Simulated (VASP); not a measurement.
# GdO (F-43m) in VASP: further runs

GdO is run at these levels: LDA; tasks: relaxation of cell and atoms.

Program: VASP 6.6.1. These are calculated values, not measurements. Logs are shortened: lines on timing, memory, paths and dates and some standing lists are left out, and cuts for length are marked.

## 1. The cell of the first run

Symmetry: F-43m, No. 216, cubic system. Conventional cell: a = 5.400 Å, b = 5.400 Å, c = 5.400 Å, α = 90.00°, β = 90.00°, γ = 90.00°. Within 3.1 Å of Gd (site symmetry -43m) lie 4 O at 2.34 Å. Within 3.1 Å of O (site symmetry -43m) lie 4 Gd at 2.34 Å.

## 2. Relaxation of cell and atoms, LDA, collinear spin, ferromagnetic start, target pressure 4 GPa, at which the enthalpy is minimised

INCAR

```
ALGO     = Normal         # electronic algorithm
EDIFF    = 1E-6           # SCF threshold, eV
EDIFFG   = -0.05          # ionic threshold
ENCUT    = 600            # plane-wave cutoff, eV
GGA      = CA             # functional
IBRION   = 2              # ionic algorithm
ISIF     = 3              # what is computed and relaxed
ISMEAR   = -1             # smearing method
ISPIN    = 2              # spin polarisation
LASPH    = True           # aspherical terms in the spheres
LCHARG   = False          # write CHGCAR
LMAXMIX  = 6              # l up to which the mixer works
LORBIT   = 11             # projections on sites
LREAL    = False          # projectors in reciprocal space
LWAVE    = False          # write WAVECAR
MAGMOM   = 7 0            # initial moments
NELM     = 150            # most SCF steps
NSW      = 80             # ionic steps
PREC     = Accurate       # precision mode
PSTRESS  = 40.0         
SIGMA    = 0.1            # smearing width, eV
```

KPOINTS

```
k-points
0
Gamma
  9 9 9
```

POSCAR

```
GdO
1.0
    0.0000000000      2.7000000000      2.7000000000
    2.7000000000      0.0000000000      2.7000000000
    2.7000000000      2.7000000000      0.0000000000
Gd O
1 1
Direct
    0.0000000000      0.0000000000      0.0000000000
    0.2500000000      0.2500000000      0.2500000000
```

Potentials or basis: VASP PAW PBE potentials, release 64 (Gd, O).

Started as:

```console
> cat potpaw_PBE.64/Gd/POTCAR potpaw_PBE.64/O/POTCAR > POTCAR
> mpirun -np 1 vasp_std > vasp.out
```

OUTCAR:

```text
EDIFF = 1E-6
   EDIFFG = -0.05
   ENCUT = 600
   GGA = CA
   IBRION = 2
   ISIF = 3
   ISMEAR = -1
   ISPIN = 2
   LASPH = True
   LORBIT = 11
   LREAL = False
   NELM = 150
   NSW = 80
   PREC = Accurate
   PSTRESS = 40.0

 ion  position               nearest neighbor table
   1  0.000  0.000  0.000-   2 2.34   2 2.34   2 2.34   2 2.34
   2  0.250  0.250  0.250-   1 2.34   1 2.34   1 2.34   1 2.34

  LATTYP: Found a face centered cubic cell.
 ALAT       =     5.4000000000

  Lattice vectors:

 A1 = (   0.0000000000,   2.7000000000,   2.7000000000)
 A2 = (   2.7000000000,   0.0000000000,   2.7000000000)
 A3 = (   2.7000000000,   2.7000000000,   0.0000000000)

Analysis of symmetry for initial positions (statically):
=====================================================================
 Subroutine PRICEL returns:
 Original cell was already a primitive cell.

 Routine SETGRP: Setting up the symmetry group for a
 face centered cubic supercell.

 Subroutine GETGRP returns: Found 24 space group operations
 (whereof 24 operations were pure point group operations)
 out of a pool of 48 trial point group operations.

The static configuration has the point symmetry T_d .

Analysis of symmetry for dynamics (positions and initial velocities):
=====================================================================
 Subroutine PRICEL returns:
 Original cell was already a primitive cell.

 Routine SETGRP: Setting up the symmetry group for a
 face centered cubic supercell.

 Subroutine GETGRP returns: Found 24 space group operations
 (whereof 24 operations were pure point group operations)
 out of a pool of 48 trial point group operations.

The dynamic configuration has the point symmetry T_d .

Analysis of structural, dynamic, and magnetic symmetry:
=====================================================================
 Subroutine PRICEL returns:
 Original cell was already a primitive cell.

 Routine SETGRP: Setting up the symmetry group for a
 face centered cubic supercell.

 Subroutine GETGRP returns: Found 24 space group operations
 (whereof 24 operations were pure point group operations)
 out of a pool of 48 trial point group operations.

The overall configuration has the point symmetry T_d .

 Subroutine INISYM returns: Found 24 space group operations
 (whereof 24 operations are pure point group operations),
 and found     1 'primitive' translations

----------------------------------------------------------------------------------------

                                     Primitive cell

  volume of cell :      39.3660

  direct lattice vectors                    reciprocal lattice vectors
     0.000000000  2.700000000  2.700000000    -0.185185185  0.185185185  0.185185185
     2.700000000  0.000000000  2.700000000     0.185185185 -0.185185185  0.185185185
     2.700000000  2.700000000  0.000000000     0.185185185  0.185185185 -0.185185185

  length of vectors
     3.818376618  3.818376618  3.818376618     0.320750150  0.320750150  0.320750150

  position of ions in fractional coordinates (direct lattice)
     0.000000000  0.000000000  0.000000000
     0.250000000  0.250000000  0.250000000

  ion indices of the primitive-cell ions
   primitive index   ion index
                 1           1
                 2           2

----------------------------------------------------------------------------------------

 KPOINTS: k-points

Automatic generation of k-mesh.
 Grid dimensions read from file:
 generate k-points for:    9    9    9

 Generating k-lattice:

  Cartesian coordinates                     Fractional coordinates (reciprocal lattice)
    -0.020576132  0.020576132  0.020576132     0.111111111  0.000000000  0.000000000
     0.020576132 -0.020576132  0.020576132     0.000000000  0.111111111  0.000000000
     0.020576132  0.020576132 -0.020576132     0.000000000  0.000000000  0.111111111

  Length of vectors
     0.035638906  0.035638906  0.035638906

  Shift w.r.t. Gamma in fractional coordinates (k-lattice)
     0.000000000  0.000000000  0.000000000

[... 54 lines left out ...]
      5     -15.2823      1.00000
      6      -2.1988      1.00000
[... 1165 lines left out ...]
 VOLUME and BASIS-vectors are now :
 -----------------------------------------------------------------------------
  energy-cutoff  :      600.00
  volume of cell :       35.20
      direct lattice vectors                 reciprocal lattice vectors
     0.000000000  2.601268016  2.601268016    -0.192213950  0.192213950  0.192213950
     2.601268016  0.000000000  2.601268016     0.192213950 -0.192213950  0.192213950
     2.601268016  2.601268016  0.000000000     0.192213950  0.192213950 -0.192213950

 POSITION                                       TOTAL-FORCE (eV/Angst)
 -----------------------------------------------------------------------------------
      0.00000      0.00000      0.00000        -0.000000     -0.000000     -0.000000
      1.30063      1.30063      1.30063         0.000000      0.000000      0.000000
 -----------------------------------------------------------------------------------
    total drift:                                0.000000      0.000000      0.000000

  FREE ENERGIE OF THE ION-ELECTRON SYSTEM (eV)
  ---------------------------------------------------
  free  energy   TOTEN  =       -23.0166719660 eV

  energy  without entropy=      -22.9304466929  energy(sigma->0) =      -22.97355933

  enthalpy is  TOTEN    =       -22.1377815921 eV   P V=        0.8788903739

--------------------------------------- Ionic step        4  -------------------------------------------

 number of electron      24.0000004 magnetization      -6.7998032

 Free energy of the ion-electron system (eV)
  ---------------------------------------------------
  ext. energy  EPLUGINS =         0.00000000
  ---------------------------------------------------
  free energy    TOTEN  =       -23.01331443 eV

  energy without entropy =      -22.92714601  energy(sigma->0) =      -22.97023022

 E-fermi :   4.4821     XC(G=0): -11.0990

 val. band max:        4.4769253186   @ k =  -0.4444   0.3333   0.0000
 cond. band min:       4.4840316477   @ k =  -0.4444   0.4444   0.0000
 fundamental gap:      0.0071063290
 Fermi energy:         4.4821264285

 spin component 1

 k-point     1 :       0.0000    0.0000    0.0000
  band No.  band energies     occupation
      1     -37.3802      1.00000
      2     -15.5288      1.00000
      3     -15.5288      1.00000
      4     -15.5288      1.00000
      5     -15.1852      1.00000
      6      -1.7916      1.00000
[... 12 lines left out ...]
     19      10.5767      0.00000
     20      10.5767      0.00000

 k-point     2 :       0.1111    0.0000    0.0000
  band No.  band energies     occupation
      1     -37.3691      1.00000
      2     -16.2171      1.00000
      3     -15.5481      1.00000
      4     -15.5481      1.00000
      5     -14.5392      1.00000
      6      -1.8324      1.00000
[... 1089 lines left out ...]
 VOLUME and BASIS-vectors are now :
 -----------------------------------------------------------------------------
  energy-cutoff  :      600.00
  volume of cell :       35.07
      direct lattice vectors                 reciprocal lattice vectors
     0.000000000  2.597982403  2.597982403    -0.192457039  0.192457039  0.192457039
     2.597982403  0.000000000  2.597982403     0.192457039 -0.192457039  0.192457039
     2.597982403  2.597982403  0.000000000     0.192457039  0.192457039 -0.192457039

 POSITION                                       TOTAL-FORCE (eV/Angst)
 -----------------------------------------------------------------------------------
      0.00000      2.59798      2.59798         0.000000     -0.000000     -0.000000
      1.29899      1.29899      1.29899        -0.000000      0.000000      0.000000
 -----------------------------------------------------------------------------------
    total drift:                               -0.000000     -0.000000     -0.000000

  FREE ENERGIE OF THE ION-ELECTRON SYSTEM (eV)
  ---------------------------------------------------
  free  energy   TOTEN  =       -23.0133144268 eV

  energy  without entropy=      -22.9271460127  energy(sigma->0) =      -22.97023022

  enthalpy is  TOTEN    =       -22.1377501785 eV   P V=        0.8755642483

 reached required accuracy - stopping structural energy minimisation

 total charge

# of ion       s       p       d       f       tot
--------------------------------------------------
    1        2.034   5.614   0.529   7.150  15.328
    2        1.557   3.447   0.000   0.000   5.005
--------------------------------------------------
tot          3.592   9.062   0.529   7.150  20.333

 magnetization (x)

# of ion       s       p       d       f       tot
--------------------------------------------------
    1        0.004   0.052  -0.074  -6.607  -6.624
    2        0.003   0.044   0.000   0.000   0.047
--------------------------------------------------
tot          0.008   0.096  -0.074  -6.607  -6.577
```

Run time: 5.7 min. Hardware: 1 thread of AMD EPYC 7R13, shared host; peak memory 0.23 GiB.

Results:

| Quantity | Value |
| --- | --- |
| Free energy | -23.0133 eV |
| Relaxed volume | 17.54 Å³/atom |
| Relaxed cell | a = 3.674 Å, b = 3.674 Å, c = 3.674 Å, α = 60.00°, β = 60.00°, γ = 60.00° |
| Space group after relaxing (to 0.05 Å) | F-43m (No. 216) |
| Energy change on relaxing (the enthalpy is what falls) | -28.5 meV/atom |
| Ionic steps | 4 |
| Pressure after relaxing | 4.0 GPa |
| Net moment | -6.80 μB per cell |
| Site moments | Gd -6.62; O +0.05 μB |
| Valence electrons inside the program's atomic spheres | Gd 15.33; O 5.00 |

Step by step:
```csv
step,energy change (eV),largest force (eV/Å),pressure (GPa),volume (Å³)
1,0.0000,0.0000,-7.32,39.37
2,0.1521,0.0000,18.19,31.97
3,-0.0604,0.0000,3.46,35.20
4,-0.0570,0.0000,4.02,35.07
```

Final structure:
```
CELL_PARAMETERS angstrom
0.00000 2.59798 2.59798
2.59798 0.00000 2.59798
2.59798 2.59798 0.00000
ATOMIC_POSITIONS crystal
Gd 0.00000 0.00000 0.00000
O 0.25000 0.25000 0.25000
```

Levels at points of the mesh, in eV from the Fermi level:
Spin up:
```
           k point  band 5  band 6  band 7  band 8  band 9  band 10  band 11  band 12  band 13  band 14
(0.00, 0.00, 0.00)  -19.67   -6.27   -6.27   -6.27   -1.97     0.67     0.67     0.67     0.94     0.94
```
Spin down:
```tsv
k point	band 13	band 14	band 15	band 16	band 17	band 18
(0.00, 0.00, 0.00)	-3.81	-3.81	-3.81	-1.51	2.91	2.91
```

Caveat: the cell is relaxed towards a set pressure, so the enthalpy falls and the energy may rise; the PAW data sets were made with another functional, which shifts forces and pressure a little; spin-orbit coupling is left out, which moves the levels of the heavy elements; a cell with one magnetic atom can't hold antiferromagnetic order, which such compounds often take; without U or exact exchange the f levels are misplaced, which can shift volumes. Zero-point motion and thermal expansion aren't in these numbers.

## 3. Relaxation of cell and atoms, LDA, collinear spin, ferromagnetic start, target pressure 6 GPa, at which the enthalpy is minimised

INCAR

```
SYSTEM = GdO
PREC = Accurate
ENCUT = 600
EDIFF = 1E-6
ISMEAR = -1
SIGMA = 0.1
LREAL = .FALSE.
LASPH = .TRUE.
NELM = 150
ALGO = Normal
ISIF = 3
LWAVE = .FALSE.
LCHARG = .FALSE.
ISPIN = 2
MAGMOM = 7 0
LORBIT = 11
LMAXMIX = 6
GGA = CA
IBRION = 2
NSW = 80
EDIFFG = -0.05
PSTRESS = 60.0
```

KPOINTS

```
Automatic mesh
0
G
  9 9 9
  0 0 0
```

POSCAR is that of step 2.

Potentials or basis: VASP PAW PBE potentials, release 64 (Gd, O).

Started as:

```console
> cat potpaw_PBE.64/Gd/POTCAR potpaw_PBE.64/O/POTCAR > POTCAR
> mpirun -np 1 vasp_std > vasp.out
```

Wall time 7 min (1 thread of AMD EPYC 7R13, shared host); peak memory 0.23 GiB.

The run converged. Its results:

```
Free energy                                            : -22.9974 eV
Relaxed volume                                         : 17.29 Å³/atom
Relaxed cell                                           : a = 3.657 Å, b = 3.657 Å, c = 3.657 Å, α = 60.00°, β = 60.00°, γ = 60.00°
Space group after relaxing (to 0.05 Å)                 : F-43m (No. 216)
Energy change on relaxing (the enthalpy is what falls) : -20.5 meV/atom
Ionic steps                                            : 4
Pressure after relaxing                                : 6.2 GPa
Net moment                                             : -6.79 μB per cell
Site moments                                           : Gd -6.62; O +0.05 μB
Valence electrons inside the program's atomic spheres  : Gd 15.34; O 5.01
```

Step by step:
```
step  energy change (eV)  largest force (eV/Å)  pressure (GPa)  volume (Å³)
   1              0.0000                0.0000           -7.32        39.37
   2              0.3170                0.0000           25.79        30.76
   3             -0.0452                0.0000            5.51        34.69
   4             -0.0411                0.0000            6.19        34.58
```

Final structure:
```
CELL_PARAMETERS angstrom
0.00000 2.58575 2.58575
2.58575 0.00000 2.58575
2.58575 2.58575 0.00000
ATOMIC_POSITIONS crystal
Gd 0.00000 0.00000 0.00000
O 0.25000 0.25000 0.25000
```

Levels at points of the mesh, in eV from the Fermi level:
Spin up:
```csv
k point,band 6,band 7,band 8,band 9,band 10,band 11,band 12,band 13
"(0.00, 0.00, 0.00)",-6.35,-6.35,-6.35,-1.98,0.69,0.69,0.69,0.96
```
Spin down:
```
           k point  band 12  band 13  band 14  band 15  band 16  band 17  band 18  band 19
(0.00, 0.00, 0.00)    -3.82    -3.79    -3.79    -3.79    -1.48     2.94     2.94     5.41
```

Caveat: the cell is relaxed towards a set pressure, so the enthalpy falls and the energy may rise; the PAW data sets were made with another functional, which shifts forces and pressure a little; spin-orbit coupling is left out, which moves the levels of the heavy elements; a cell with one magnetic atom can't hold antiferromagnetic order, which such compounds often take; without U or exact exchange the f levels are misplaced, which can shift volumes. With open d or f shells a metallic result of LDA can be an artefact of self-interaction; +U or a hybrid may open a gap.

## 4. Relaxation of cell and atoms, LDA, collinear spin, ferromagnetic start, target pressure 8 GPa, at which the enthalpy is minimised

INCAR

```
SYSTEM = GdO
  PREC = Accurate
  ENCUT = 600
  EDIFF = 1E-7
  ISMEAR = -1
  SIGMA = 0.1
  LREAL = .FALSE.
  LASPH = .TRUE.
  NELM = 150
  ALGO = Normal
  ISIF = 3
  LWAVE = .FALSE.
  LCHARG = .FALSE.
  ISPIN = 2
  MAGMOM = 7 0
  LORBIT = 11
  LMAXMIX = 6
  GGA = CA
  IBRION = 2
  NSW = 80
  EDIFFG = -0.05
  PSTRESS = 80.0
```

KPOINTS

```
regular mesh
0
G
  9 9 9
  0 0 0
```

POSCAR is that of step 3.

Started as:

```console
> cat potpaw_PBE.64/Gd/POTCAR potpaw_PBE.64/O/POTCAR > POTCAR
> mpirun -np 1 vasp_std > vasp.out
```

Run time: 8.5 min. Hardware: 1 thread of AMD EPYC 7R13, shared host; peak memory 0.23 GiB.

Results (log left out):

```
Free energy                                            : -22.9775 eV
Relaxed volume                                         : 17.06 Å³/atom
Relaxed cell                                           : a = 3.641 Å, b = 3.641 Å, c = 3.641 Å, α = 60.00°, β = 60.00°, γ = 60.00°
Space group after relaxing (to 0.05 Å)                 : F-43m (No. 216)
Energy change on relaxing (the enthalpy is what falls) : -10.6 meV/atom
Ionic steps                                            : 4
Pressure after relaxing                                : 7.9 GPa
Net moment                                             : -6.78 μB per cell
Site moments                                           : Gd -6.61; O +0.05 μB
Valence electrons inside the program's atomic spheres  : Gd 15.36; O 5.02
```

The path:
```
step  energy change (eV)  largest force (eV/Å)  pressure (GPa)  volume (Å³)
   1              0.0000                0.0000           -7.33        39.37
   2              0.5383                0.0000           34.47        29.58
   3             -0.0265                0.0000            7.47        34.23
   4             -0.0212                0.0000            7.92        34.12
```

Final structure:
```
CELL_PARAMETERS angstrom
0.00000 2.57440 2.57440
2.57440 0.00000 2.57440
2.57440 2.57440 0.00000
ATOMIC_POSITIONS crystal
Gd 0.00000 0.00000 0.00000
O 0.25000 0.25000 0.25000
```

Levels at points of the mesh, in eV from the Fermi level:
Spin up:
| k point | band 5 | band 6 | band 7 | band 8 | band 9 | band 10 | band 11 | band 12 | band 13 | band 14 |
| --- | --- | --- | --- | --- | --- | --- | --- | --- | --- | --- |
| (0.00, 0.00, 0.00) | -19.79 | -6.42 | -6.42 | -6.42 | -1.98 | 0.70 | 0.70 | 0.70 | 0.98 | 0.98 |
Spin down:
| k point | band 13 | band 14 | band 15 | band 16 | band 17 | band 18 |
| --- | --- | --- | --- | --- | --- | --- |
| (0.00, 0.00, 0.00) | -3.77 | -3.77 | -3.77 | -1.44 | 2.96 | 2.96 |

Caveat: the cell is relaxed towards a set pressure, so the enthalpy falls and the energy may rise; the PAW data sets were made with another functional, which shifts forces and pressure a little; spin-orbit coupling is left out, which moves the levels of the heavy elements; a cell with one magnetic atom can't hold antiferromagnetic order, which such compounds often take; without U or exact exchange the f levels are misplaced, which can shift volumes. Zero-point motion and thermal expansion aren't in these numbers.

## 5. Overview

| cell | gap on the mesh (eV) | pressure (GPa) | moment (μB) |
| --- | --- | --- | --- |
| relaxed to 4 GPa | none | 4.0 | 6.80 |
| relaxed to 6 GPa | none | 6.2 | 6.79 |
| relaxed to 8 GPa | none | 7.9 | 6.78 |

Alike in all rows: task relaxation of cell and atoms; level LDA; potentials or basis VASP PAW PBE potentials, release 64 (Gd, O); spin collinear, ferromagnetic start; k mesh 9 × 9 × 9; cutoff (eV) 600; smearing fermi-dirac 0.1 eV.

Caveats: the cell is relaxed towards a set pressure, so the enthalpy falls and the energy may rise; the PAW data sets were made with another functional, which shifts forces and pressure a little; spin-orbit coupling is left out, which moves the levels of the heavy elements; a cell with one magnetic atom can't hold antiferromagnetic order, which such compounds often take; without U or exact exchange the f levels are misplaced, which can shift volumes.

Total energies depend on the potentials used, so only differences within one code and one set of settings carry meaning.
